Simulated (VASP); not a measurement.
# SrTiO3 (Tausonite) (Pm-3m) in VASP: notebook

The runs below take SrTiO3 (Tausonite) through phonons, dielectric tensor, band structure, with LDA, PBE, HSE06, PBE0.

All numbers are computed with VASP 6.6.1; they aren't measurements. Logs are shortened: lines on timing, memory, paths and dates and some standing lists are left out, and cuts for length are marked.

### Step 1. The crystal as given

The structure is cubic, space group Pm-3m (No. 221). Conventional cell: a = 3.860 Å, b = 3.860 Å, c = 3.860 Å, α = 90.00°, β = 90.00°, γ = 90.00°. Around Sr (site symmetry m-3m) lie 12 O at 2.73 Å. Ti (site symmetry m-3m) has 6 O at 1.93 Å as nearest neighbours. Around O (site symmetry 4/mmm) lie 2 Ti at 1.93 Å.

### Step 2. Phonons, LDA

POSCAR reads:

```
SrTiO3
1.0
    3.8601041381      0.0000000000      0.0000000000
    0.0000000000      3.8601041381      0.0000000000
    0.0000000000      0.0000000000      3.8601041381
  Sr              Ti              O
     1     1     3
Direct
     0.5000000000000000    0.5000000000000000    0.5000000000000000
     0.0000000000000000    0.0000000000000000    0.0000000000000000
     0.5000000000000000    0.0000000000000000    0.0000000000000000
     0.0000000000000000    0.5000000000000000    0.0000000000000000
     0.0000000000000000    0.0000000000000000    0.5000000000000000
```

INCAR.step1 reads:

```
PREC = Accurate
ENCUT = 600
EDIFF = 1E-8
ISMEAR = 0
SIGMA = 0.03
LREAL = False
LASPH = True
NELM = 80
ALGO = Normal
ISIF = 3
LWAVE = False
LCHARG = False
IBRION = 2
NSW = 40
EDIFFG = -0.002
```

INCAR.step2 reads:

```
PREC = Accurate
ENCUT = 600
EDIFF = 1E-8
ISMEAR = 0
SIGMA = 0.03
LREAL = False
LASPH = True
NELM = 80
ALGO = Normal
ISIF = 2
LWAVE = False
LCHARG = False
IBRION = 6
NFREE = 2
POTIM = 0.015
NSW = 1
```

KPOINTS reads:

```
Automatic mesh
0
Gamma
  8 8 8
```

Potentials or basis: VASP PAW LDA potentials, release 64 (Sr_sv, Ti_sv, O).

Run with:

```sh
$ cat potpaw_LDA.64/Sr_sv/POTCAR potpaw_LDA.64/Ti_sv/POTCAR potpaw_LDA.64/O/POTCAR > POTCAR
$ cp INCAR.step1 INCAR
$ mpirun -np 1 vasp_std > vasp.out
$ cp CONTCAR POSCAR
$ cp INCAR.step2 INCAR
$ mpirun -np 1 vasp_std > vasp.out
```

OUTCAR:

```text
PREC = Accurate
   ENCUT = 600
   EDIFF = 1E-8
   ISMEAR = 0
   LREAL = False
   LASPH = True
   NELM = 80
   ISIF = 2
   IBRION = 6
   NFREE = 2
   POTIM = 0.015
   NSW = 1

 ion  position               nearest neighbor table
   1  0.500  0.500  0.500-   3 2.73   4 2.73   5 2.73   3 2.73   4 2.73   3 2.73   5 2.73   3 2.73
                             4 2.73   5 2.73   4 2.73   5 2.73   2 3.34   2 3.34   2 3.34   2 3.34
   2  0.000  0.000  0.000-   3 1.93   4 1.93   5 1.93   5 1.93   4 1.93   3 1.93   1 3.34   1 3.34
                             1 3.34   1 3.34   1 3.34   1 3.34   1 3.34   1 3.34
   3  0.500  0.000  0.000-   2 1.93   2 1.93   1 2.73   1 2.73   1 2.73   1 2.73
   4  0.000  0.500  0.000-   2 1.93   2 1.93   1 2.73   1 2.73   1 2.73   1 2.73
   5  0.000  0.000  0.500-   2 1.93   2 1.93   1 2.73   1 2.73   1 2.73   1 2.73

  LATTYP: Found a simple cubic cell.
 ALAT       =     3.8598600063

  Lattice vectors:

 A1 = (   3.8598600063,   0.0000000000,   0.0000000000)
 A2 = (   0.0000000000,   3.8598600063,   0.0000000000)
 A3 = (   0.0000000000,   0.0000000000,   3.8598600063)

Analysis of symmetry for initial positions (statically):
=====================================================================
 Subroutine PRICEL returns:
 Original cell was already a primitive cell.

 Routine SETGRP: Setting up the symmetry group for a
 simple cubic supercell.

 Subroutine GETGRP returns: Found 48 space group operations
 (whereof 48 operations were pure point group operations)
 out of a pool of 48 trial point group operations.

The static configuration has the point symmetry O_h .

Analysis of symmetry for dynamics (positions and initial velocities):
=====================================================================
 Subroutine PRICEL returns:
 Original cell was already a primitive cell.

 Routine SETGRP: Setting up the symmetry group for a
 simple cubic supercell.

 Subroutine GETGRP returns: Found 48 space group operations
 (whereof 48 operations were pure point group operations)
 out of a pool of 48 trial point group operations.

The dynamic configuration has the point symmetry O_h .

 Subroutine INISYM returns: Found 48 space group operations
 (whereof 48 operations are pure point group operations),
 and found     1 'primitive' translations

----------------------------------------------------------------------------------------

                                     Primitive cell

  volume of cell :      57.5062

  direct lattice vectors                    reciprocal lattice vectors
     3.859860006  0.000000000  0.000000000     0.259076754  0.000000000  0.000000000
     0.000000000  3.859860006  0.000000000     0.000000000  0.259076754  0.000000000
     0.000000000  0.000000000  3.859860006     0.000000000  0.000000000  0.259076754

  length of vectors
     3.859860006  3.859860006  3.859860006     0.259076754  0.259076754  0.259076754

  position of ions in fractional coordinates (direct lattice)
     0.500000000  0.500000000  0.500000000
     0.000000000  0.000000000  0.000000000
     0.500000000  0.000000000  0.000000000
     0.000000000  0.500000000  0.000000000
     0.000000000  0.000000000  0.500000000

  ion indices of the primitive-cell ions
   primitive index   ion index
                 1           1
                 2           2
                 3           3
                 4           4
                 5           5

----------------------------------------------------------------------------------------

 KPOINTS: Automatic mesh

Automatic generation of k-mesh.
 Grid dimensions read from file:
 generate k-points for:    8    8    8

 Generating k-lattice:
[... 72 lines left out ...]
   PSTRESS=    0.0 pullay stress
   NELECT =      40.0000    total number of electrons
   NUPDOWN=      -1.0000    fix difference up-down
   EMIN   =  10.00;   EMAX   =-10.00  energy-range for DOS
   EFERMI =   0.00;   METHOD = LEGACY
   ISMEAR =     0;   SIGMA  =   0.03  broadening in eV -4-tet -1-fermi 0-gaus
   EFERMI_NEDOS =   21; number of points for ismear=-14 and -15
   IALGO  =     38    algorithm
   IMIX   =      4    mixing-type and parameters
     AMIX     =   0.40;   BMIX     =  1.00
     AMIX_MAG =   1.60;   BMIX_MAG =  1.00
  volume/ion in A,a.u.               =      11.50        77.61
  Fermi-wavevector in a.u.,A,eV,Ry     =   1.450519  2.741083 28.626712  2.104004
  Thomas-Fermi vector in A             =   2.568121
   LORBIT       =      0    0 simple, 1 ext, 2 COOP (PROOUT), +10 PAW based schemes
   GGA     = CA    functional components
   LHFCALC =     F    Hartree Fock is set to
   AEXX    =    0.0000 exact exchange contribution
   IVDW    =     0    specifies the selected vdW correction
   LEPSILON=     F    determine dielectric tensor
   LRPA    =     F    only Hartree local field effects (RPA)
 finite differences with symmetry
 non-spin polarized calculation
 Gauss-broadening in eV      SIGMA  =   0.03
  energy-cutoff  :      600.00
  volume of cell :       57.51
 maximum number of plane-waves:      1936
 NGX is ok and might be reduce to    32
   NGX = 15   NGY = 15   NGZ = 15

--------------------------------------- Ionic step        1  -------------------------------------------

 number of electron      39.9999996 magnetization

 Free energy of the ion-electron system (eV)
  ---------------------------------------------------
  ext. energy  EPLUGINS =         0.00000000
  ---------------------------------------------------
  free energy    TOTEN  =       -44.18468151 eV

  energy without entropy =      -44.18468151  energy(sigma->0) =      -44.18468151

------------------------ aborting loop because EDIFF is reached ----------------------------------------

  FORCE on cell =-STRESS in cart. coord.  units (eV):
  Direction    XX          YY          ZZ          XY          YZ          ZX
  --------------------------------------------------------------------------------------
  -------------------------------------------------------------------------------------
  Total       -0.0015028     -0.0015028     -0.0015028      0.0000000     -0.0000000      0.0000000
  in kB       -0.0418692     -0.0418692     -0.0418692      0.0000000     -0.0000000      0.0000000
  external PRESSURE =      -0.0418692 kB  Pullay stress =       0.0000000 kB
[... 299 lines left out ...]
--------------------------------------- Ionic step        9  -------------------------------------------

 number of electron      39.9999998 magnetization

 Free energy of the ion-electron system (eV)
  ---------------------------------------------------
  ext. energy  EPLUGINS =         0.00000000
  ---------------------------------------------------
  free energy    TOTEN  =       -44.18423990 eV

  energy without entropy =      -44.18423990  energy(sigma->0) =      -44.18423990

 E-fermi :   4.3049     XC(G=0): -11.9778

 val. band max:        4.1706300996   @ k =   0.5000   0.5000   0.5000
 cond. band min:       5.9800707926   @ k =   0.0000   0.0000   0.0000
 fundamental gap:      1.8094406931
 Fermi energy:         4.3049244930

 k-point     1 :       0.0000    0.0000    0.0000
  band No.  band energies     occupation
      1     -51.4147      2.00000
      2     -28.2207      2.00000
      3     -28.0923      2.00000
      4     -28.0923      2.00000
      5     -28.0923      2.00000
      6     -13.0882      2.00000
[... 637 lines left out ...]
     23       8.4599      0.00000
     24      10.2842      0.00000

 [... further k-points ...]

------------------------ aborting loop because EDIFF is reached ----------------------------------------

  FORCE on cell =-STRESS in cart. coord.  units (eV):
  Direction    XX          YY          ZZ          XY          YZ          ZX
  --------------------------------------------------------------------------------------
  -------------------------------------------------------------------------------------
  Total       -0.0035679      0.0002680     -0.0004341      0.0000000      0.0000000      0.0000000
  in kB       -0.0994038      0.0074680     -0.0120956      0.0000000      0.0000000      0.0000000
  external PRESSURE =      -0.0346771 kB  Pullay stress =       0.0000000 kB
[... 20 lines left out ...]
  FREE ENERGIE OF THE ION-ELECTRON SYSTEM (eV)
  ---------------------------------------------------
  free  energy   TOTEN  =       -44.1842398965 eV

  energy  without entropy=      -44.1842398965  energy(sigma->0) =      -44.18423990

 INTERNAL STRAIN TENSORS FROM DISPLACED ATOMS
 ============================================

 INTERNAL STRAIN TENSOR FOR ION    1 for displacements in x,y,z  (eV/Angst):
          X           Y           Z          XY          YZ          ZX
  --------------------------------------------------------------------------------
  x     0.00000     0.00000     0.00000     0.00000     0.00000     0.00000
  y     0.00000     0.00000     0.00000     0.00000     0.00000     0.00000
  z     0.00000     0.00000     0.00000     0.00000     0.00000     0.00000

 INTERNAL STRAIN TENSOR FOR ION    5 for displacements in x,y,z  (eV/Angst):
          X           Y           Z          XY          YZ          ZX
  --------------------------------------------------------------------------------
  x     0.00000     0.00000     0.00000     0.00000     0.00000     0.00000
  y     0.00000     0.00000     0.00000     0.00000     0.00000     0.00000
  z     0.00000     0.00000     0.00000     0.00000     0.00000     0.00000

 Eigenvectors and eigenvalues of the dynamical matrix
 ----------------------------------------------------

   1 f  =   16.799477 THz   105.554227 2PiTHz  560.370236 cm-1    69.477023 meV
             X         Y         Z           dx          dy          dz
      1.929930  1.929930  1.929930     0.027496    0.000346    0.000000
      0.000000  0.000000  0.000000     0.045864    0.000577   -0.000000
      1.929930  0.000000  0.000000    -0.860175    0.004509    0.000000
      0.000000  1.929930  0.000000     0.358525   -0.010819   -0.000000
      0.000000  0.000000  1.929930     0.358525    0.004509    0.000000
[... 105 lines left out ...]
  15 f/i=    0.064465 THz     0.405044 2PiTHz    2.150315 cm-1     0.266605 meV
             X         Y         Z           dx          dy          dz
      1.929930  1.929930  1.929930     0.043934    0.677838   -0.010929
      0.000000  0.000000  0.000000     0.032187    0.496587   -0.008006
      1.929930  0.000000  0.000000     0.019972    0.311887   -0.005028
      0.000000  1.929930  0.000000     0.020215    0.308137   -0.005028
      0.000000  0.000000  1.929930     0.020215    0.311887   -0.004968

 ELASTIC MODULI CONTR FROM IONIC RELAXATION (kBar)
 Direction    XX          YY          ZZ          XY          YZ          ZX
 --------------------------------------------------------------------------------
 XX           0.0000      0.0000      0.0000      0.0000      0.0000      0.0000
 YY           0.0000      0.0000      0.0000      0.0000      0.0000      0.0000
 ZZ           0.0000      0.0000      0.0000      0.0000      0.0000      0.0000
 XY           0.0000      0.0000      0.0000      0.0000      0.0000      0.0000
 YZ           0.0000      0.0000      0.0000      0.0000      0.0000      0.0000
 ZX           0.0000      0.0000      0.0000      0.0000      0.0000      0.0000
 --------------------------------------------------------------------------------
```

It took 9.2 min on 1 thread of Intel Xeon Platinum 8259CL at 2.50GHz (Skylake/Cascade Lake), shared host; peak memory 0.43 GiB.

What came out:

```yaml
Highest_phonon_frequency_at_Γ_LO-TO_splitting_left_out: 560 cm⁻¹
```

Phonon frequencies in cm⁻¹ (negative: imaginary):
| q point | frequencies |
| --- | --- |
| (0.000, 0.000, 0.000) | -2 -2 -2 64 64 64 173 173 173 226 226 226 560 560 560 |

[end of part 1 of 3]
